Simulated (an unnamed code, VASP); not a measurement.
# Cross-check of HfO2 between VASP and the unnamed code, part 2 of 2

Wanted: the spread between two codes on one cell, functional and k mesh.

VASP 6.6.1 and the unnamed code.

So far: Set-up; VASP: dielectric response, LDA.

### Step 3. The unnamed code: dielectric response, LDA

Level of this step: the unnamed code beside VASP: Kohn-Sham DFT, plane waves, LDA (unnamed code).

The unnamed code runs on its default PAW (the set named soft_2) files.

The same cell, functional (in two slightly different forms) and mesh now go to the unnamed code, which takes its cutoff from its data sets.

File input.yaml:

```yaml
crystal:
  lattice:
    - [5.21946336, 0.0, 0.0]
    - [0.0, 5.00476369, 0.0]
    - [0.0, 0.0, 5.03268505]
  atoms:
    - { symbol: Hf, position: [0.033006, 0.26747918, 0.24144035] }
    - { symbol: Hf, position: [0.466994, 0.26747918, 0.74144035] }
    - { symbol: Hf, position: [0.533006, 0.73252082, 0.24144035] }
    - { symbol: Hf, position: [0.966994, 0.73252082, 0.74144035] }
    - { symbol: O, position: [0.36787255, 0.0713546, 0.37926726] }
    - { symbol: O, position: [0.13212745, 0.0713546, 0.87926726] }
    - { symbol: O, position: [0.73394852, 0.46011695, 0.49229239] }
    - { symbol: O, position: [0.76605148, 0.46011695, 0.99229239] }
    - { symbol: O, position: [0.26605148, 0.53988305, 0.99229239] }
    - { symbol: O, position: [0.23394852, 0.53988305, 0.49229239] }
    - { symbol: O, position: [0.86787255, 0.9286454, 0.37926726] }
    - { symbol: O, position: [0.63212745, 0.9286454, 0.87926726] }
hamiltonian:
  xc: lda
  pseudopotentials: { kind: paw }
kpoints:
  mp_grid: { grid: [5, 5, 5] }
scf:
  occupations: { method: fixed }
dielectric:
  method: response
```

Launch:

```
dft run input.yaml --threads 4 --pin off --max-ram 9216MiB --backend cpu --events-out ev --progress --plain --runs-dir out
```

Numbers of over 12 decimals in the logs are rounded to 6 here.

The log of the run:

```text
Engine: dft, aarch64-unknown-linux-gnu
Pseudopotentials: kind: paw
Pseudopotential: Hf, paw, valence charge 26, recommended cutoff 420 eV (normal), Hf.paw
Pseudopotential: O, paw, valence charge 6, recommended cutoff 420 eV (normal), O.paw
Functional definition: SPW92
  exchange = slater_x
  correlation = pw_c
Crystal: 12 atoms, lattice volume = 131.465 Å³
Basis set: ecut = 420 eV, 2577 PW (Γ), exchange–correlation on 72×72×72 points (8 copies of the dense FFT grid, shifted against one another)
Bands: 92, of which v1, the nominal top of the filled ones, is band 76 counted from 1 (75 counted from 0)
Symmetry: 4 space group operations
k-points: 63 of 125 (irreducible under 1 space group operation, time reversal used)
Non-local potential: Hf, projectors of the file, l = 0: 3, l = 1: 2, l = 2: 2, l = 3: 3
Non-local potential: O, projectors of the file, l = 0: 2, l = 1: 2, l = 2: 1
PAW form: soft (Blöchl's): semilocal exchange-correlation on the pseudo side does not see the compensation charge
PAW frozen core: Hf, regenerated for the run's functional, and the local potential with it (the file was generated under x = pbe(κ = 0.804, μ = 0.219515), c = pbe(β = 0.066725))
PAW frozen core: O, regenerated for the run's functional, and the local potential with it (the file was generated under x = pbe(κ = 0.804, μ = 0.219515), c = pbe(β = 0.066725))
PAW one-centre angular grid: Hf, 590 points (default); XC on 64 Gauss nodes
PAW one-centre angular grid: O, 110 points (default); XC on 64 Gauss nodes
Initial density: superposition of atomic densities (neutral atoms: chi_scale 0, normalization atom), corrected by the library's trained network
Initial wavefunctions: pseudopotential atomic-orbital guess
Functional: x = slater, c = lda
SCF iter   1: F=—  HF=-66372.557519 eV  |F-HF|=—  |Δ(HF+E_count)|=         —  Δρ=2.04e-2  dr2=4.85e-1  ethr=1.77e-3  ⟨swp⟩=4.1  Hψ=16048  notcnv=0  defer=646
preconditioner: auto → Resta (q_TF=auto, 2.795 Å⁻¹)  ε∞=5.6  [insulator: Δε(μ)=4.083 eV  Ē_g=18.068 eV  n_scr=52 (ndim 8)  ℏωp=38.9 eV  f_vac=0.038  ε∞_Penn≈5.6]
SCF iter   2: F=—  HF=-66372.436483 eV  |F-HF|=—  |Δ(HF+E_count)|=   1.21e-1  Δρ=4.90e-3  dr2=1.06e-2  ethr=3.19e-4  ⟨swp⟩=2.0  Hψ=9195  notcnv=0  defer=877
SCF iter   3: F=—  HF=-66372.433712 eV  |F-HF|=—  |Δ(HF+E_count)|=   2.77e-3  Δρ=2.50e-3  dr2=4.13e-3  ethr=6.98e-6  ⟨swp⟩=2.0  Hψ=8724  notcnv=0  defer=882
SCF iter   4: F=—  HF=-66372.433446 eV  |F-HF|=—  |Δ(HF+E_count)|=   2.65e-4  Δρ=1.11e-3  dr2=1.08e-3  ethr=2.71e-6  ⟨swp⟩=2.0  Hψ=8588  notcnv=0  defer=882
SCF iter   5: F=—  HF=-66372.432616 eV  |F-HF|=—  |Δ(HF+E_count)|=   8.31e-4  Δρ=2.61e-4  dr2=8.44e-5  ethr=7.11e-7  ⟨swp⟩=2.1  Hψ=8305  notcnv=0  defer=610
SCF iter   6: F=—  HF=-66372.432594 eV  |F-HF|=—  |Δ(HF+E_count)|=   2.16e-5  Δρ=4.76e-5  dr2=4.44e-6  ethr=5.55e-8  ⟨swp⟩=2.0  Hψ=9181  notcnv=0  defer=610
SCF iter   7: F=—  HF=-66372.432583 eV  |F-HF|=—  |Δ(HF+E_count)|=   1.13e-5  Δρ=3.91e-5  dr2=1.48e-6  ethr=2.92e-9  ⟨swp⟩=2.0  Hψ=8964  notcnv=0  defer=610
SCF iter   8: F=—  HF=-66372.432583 eV  |F-HF|=—  |Δ(HF+E_count)|=   3.36e-7  Δρ=7.16e-6  dr2=6.80e-8  ethr=9.73e-10  ⟨swp⟩=2.0  Hψ=8966  notcnv=0  defer=610
SCF iter   9: F=—  HF=-66372.432583 eV  |F-HF|=—  |Δ(HF+E_count)|=   6.64e-9  Δρ=2.09e-6  dr2=6.84e-9  ethr=4.47e-11  ⟨swp⟩=2.0  Hψ=9974  notcnv=0  defer=610
SCF iter  10: F=—  HF=-66372.432583 eV  |F-HF|=—  |Δ(HF+E_count)|=   2.01e-9  Δρ=3.60e-7  dr2=1.41e-10  ethr=4.50e-12  ⟨swp⟩=2.0  Hψ=9974  notcnv=0  defer=610
SCF iter  11: F=-66372.432583 eV  HF=-66372.432583 eV  |F-HF|=4.37e-11  |Δ(HF+E_count)|=  2.91e-11  Δρ=1.19e-7  dr2=1.49e-11  ethr=1.00e-12  ⟨swp⟩=10.0  Hψ=19470  notcnv=0
SCF 1 converged in 11 iterations: F = -66372.432583 eV  dr2 = 1.49e-11
  greatest PAW one-centre occupation: 0.999 electrons in one spin orbital (limit 2), on the Hf atom at site 3 (counted from 0), in its partial waves of l = 3
NSCF: frozen V_eff on 7 k-points
DFPT response loops at Γ: preconditioner auto → Resta (q_TF=auto, 2.795 Å⁻¹)  ε∞=3.7 (no band partly filled); β = 1.00, the filter's whole step (`scf.mixing.beta` (0.50) is not read by the response loops at its default; to damp them type it under 1.00, their step now; it binds the ground state too); Broyden in place of MSR1
── the response to a field inside a basis, on 6×6×6 k-points: an SCF that follows is theirs, and a resumed run solves both again ──
Bands: 77, of which v1, the nominal top of the filled ones, is band 76 counted from 1 (75 counted from 0)
k-points: 27 of 216 (time reversal used)
Initial density: handed on by an earlier stage of this run
Initial wavefunctions: pseudopotential atomic-orbital guess (no wavefunctions were taken with the density)
Eigensolver: Dense (27 Hₖ)
SCF iter   1: F=—  HF=-66372.149303 eV  |F-HF|=—  |Δ(HF+E_count)|=         —  Δρ=5.53e-4  dr2=1.06e-4  ethr=1.00e-1
preconditioner: auto → Resta (q_TF=auto, 2.795 Å⁻¹)  ε∞=6.9  [insulator: Δε(μ)=4.370 eV  Ē_g=16.036 eV  n_scr=52 (ndim 8)  ℏωp=38.9 eV  f_vac=0.034  ε∞_Penn≈6.9]
SCF iter   2: F=—  HF=-66372.149296 eV  |F-HF|=—  |Δ(HF+E_count)|=   7.57e-6  Δρ=2.81e-4  dr2=2.26e-5  ethr=7.00e-8
SCF iter   3: F=—  HF=-66372.149301 eV  |F-HF|=—  |Δ(HF+E_count)|=   5.63e-6  Δρ=1.49e-4  dr2=9.84e-6  ethr=1.48e-8
SCF iter   4: F=—  HF=-66372.149302 eV  |F-HF|=—  |Δ(HF+E_count)|=   5.19e-7  Δρ=3.64e-5  dr2=1.34e-6  ethr=6.47e-9
SCF iter   5: F=—  HF=-66372.149302 eV  |F-HF|=—  |Δ(HF+E_count)|=   2.98e-7  Δρ=9.62e-6  dr2=1.12e-7  ethr=8.83e-10
SCF iter   6: F=-66372.149302 eV  HF=-66372.149302 eV  |F-HF|=2.72e-9  |Δ(HF+E_count)|=   3.62e-8  Δρ=2.43e-6  dr2=5.61e-9  ethr=7.39e-11
SCF 1 converged in 6 iterations: F = -66372.149302 eV  dr2 = 5.61e-9
  greatest PAW one-centre occupation: 0.999 electrons in one spin orbital (limit 2), on the Hf atom at site 0 (counted from 0), in its partial waves of l = 3
DFPT response loops at Γ: mixed as the last ones told, above
SCF converged after 11 iterations
Free energy (F): -66372.432583 eV
Harris-Foulkes:  -66372.432583 eV  (|F-HF|=4.37e-11)
Internal energy: -66372.432583 eV  (E = F + TS)
E sigma→0 (E₀):  -66372.432583 eV
Fermi energy:    14.837847 eV
--- Per-component energies (eV) ---
  E_band       = 121.723088
  E_kinetic    = 3084.975917
  E_local      = -23409.887596  (includes V_loc(G=0)·N_el)
  E_nonlocal   = -4525.185723
  E_hartree    = 10707.782168
  E_xc         = -1771.074052
  E_vxc        = -1813.547720  (∫ρ·V_xc dr)
  E_paw        = -27920.073593  (= ΣΔE_a)
  E_vpaw       = 5369.783675  (= ΣTr[D̂ρ^β])
  E_aug_tail   = 0.020190  (compensation charges beyond the density's cutoff)
  E_ewald      = -22549.594236
  E_core_change = 10.604342  (= ΣΔE_core)
  E_smearing   = -0.000000  (= −TS)
  E_closure    = 0.000000  (closes the sum)
  Σ components = -66372.432583   (vs F -66372.432583, Δ=0.00e0)
--- Band table (eV; the first three rows and the last of 63) ---
  k-point 0: bands = [... 72 lower, 14.1413, 14.6709, 14.7842, 14.8378, 19.6444, 19.9087, 20.0225, 20.4688, ... 12 higher]
  k-point 1: bands = [... 72 lower, 13.9088, 14.6084, 14.7125, 14.7371, 19.5286, 19.9054, 19.9381, 20.4087, ... 12 higher]
  k-point 2: bands = [... 72 lower, 14.3639, 14.5644, 14.5945, 14.5989, 19.3392, 19.5165, 19.9600, 20.1354, ... 12 higher]
  k-point 62: bands = [... 72 lower, 13.9892, 14.0836, 14.2707, 14.4743, 19.4918, 19.8801, 20.0847, 20.1785, ... 12 higher]
--- Dielectric response (ions clamped): 3 representative field directions + reference, inside a basis on a mesh of 216 k-points (Σ response iterations 15) ---
  ε∞ (high-frequency dielectric tensor):
        5.064943     0.000000     0.000000
        0.000000     5.317040     0.000000
        0.000000     0.000000     5.073632
  Born effective charges Z* (e; rows j = field, columns β = displacement):
    site 0:
         5.18578   -0.00945   -0.03967
        -0.35902    5.50897   -0.16094
         0.04614   -0.24266    5.02914
    site 1:
         5.18578    0.00945    0.03967
         0.35902    5.50897   -0.16094
        -0.04614   -0.24266    5.02914
    site 2:
         5.18578    0.00945   -0.03967
         0.35902    5.50897    0.16094
         0.04614    0.24266    5.02914
    site 3:
         5.18578   -0.00945    0.03967
        -0.35902    5.50897    0.16094
        -0.04614    0.24266    5.02914
    site 4:
        -2.49961    0.97576   -0.31243
         0.76928   -2.96996   -0.71307
        -0.32549   -0.65738   -2.50206
    site 5:
        -2.49961   -0.97576    0.31243
        -0.76928   -2.96996   -0.71307
         0.32549   -0.65738   -2.50206
    site 6:
        -2.68618   -0.17681    0.25060
        -0.11399   -2.53900    0.19600
         0.28373    0.14350   -2.52708
    site 7:
[...]
site 8:
[...]
site 9:
[...]
0.11399   -2.53900   -0.19600
         0.28373   -0.14350   -2.52708
    site 10:
        -2.49961   -0.97576   -0.31243
        -0.76928   -2.96996    0.71307
        -0.32549    0.65738   -2.50206
    site 11:
        -2.49961    0.97576    0.31243
         0.76928   -2.96996    0.71307
         0.32549    0.65738   -2.50206
  Z* charge neutrality: 1.940e-3 e pre-enforcement
  solved inside a basis spanned on kpoints, on 6×6×6 k-points, taken by the longest dipole's decay: ε∞ is read to err by 1.8e-2, Z* by 1.5e-1 e (field_mesh: kpoints solves on kpoints); Z* is corrected for what the basis lacks
```

Wall time 4.4 min (4 threads of Arm Neoverse V1, shared host); peak memory 3.1 GiB; 17 min of CPU time.

Reading the cycles: dr2 is the Hartree energy of the density residual (eV), the measure of convergence; HF is the Harris–Foulkes estimate of the energy, which meets the free energy F at convergence.

### Step 4. Comparison

Known differences besides the PAW data sets themselves: the two LDA forms differ slightly; VASP's response is taken on the typed mesh, the unnamed code refines its own for the field response alone; the data sets hold 152 valence electrons in the unnamed code (default PAW (the set named soft_2) files) and 96 in VASP; the cutoff is 420 eV in the unnamed code and 520 eV in VASP; the unnamed code makes its cores anew for this functional, VASP keeps those of its LDA data sets. Total energies have different zeros and are not compared.

Compared:

| quantity | unnamed code | VASP | difference |
| --- | --- | --- | --- |
| ε∞ xx | 5.06 | 5.01 | +1.15 % |
| ε∞ yy | 5.32 | 5.26 | +1.10 % |
| ε∞ zz | 5.07 | 5.02 | +1.10 % |
| Born charge of Hf1 (mean of the diagonal) (e) | 5.24 | 5.24 | 0.00 |
| Born charge of O5 (mean of the diagonal) (e) | -2.66 | -2.66 | 0.00 |

### Step 5. What came out

```json
{"difference in ε∞ xx (dielectric response, LDA)": "1.2 %"}
```

In words: The difference in ε∞ xx is 1.2 % (dielectric response, LDA), within the 5 % picked in this series as the mark of a large difference. Differences of this kind measure data sets and numerical settings, not the functional's error against experiment.

[Lines on the potential files, build, host, timing and source positions are cut from VASP's logs without a mark.]

[Logs are printed without paths, hosts, clocks, repeated set-up lines and the standing remarks that a program may print on its own settings, such as how far it seeks lower states.]

[Hosts, paths, dates, database ids (printed as entryN), source tags and the programs' standing remarks are cut or masked in the printed files.]
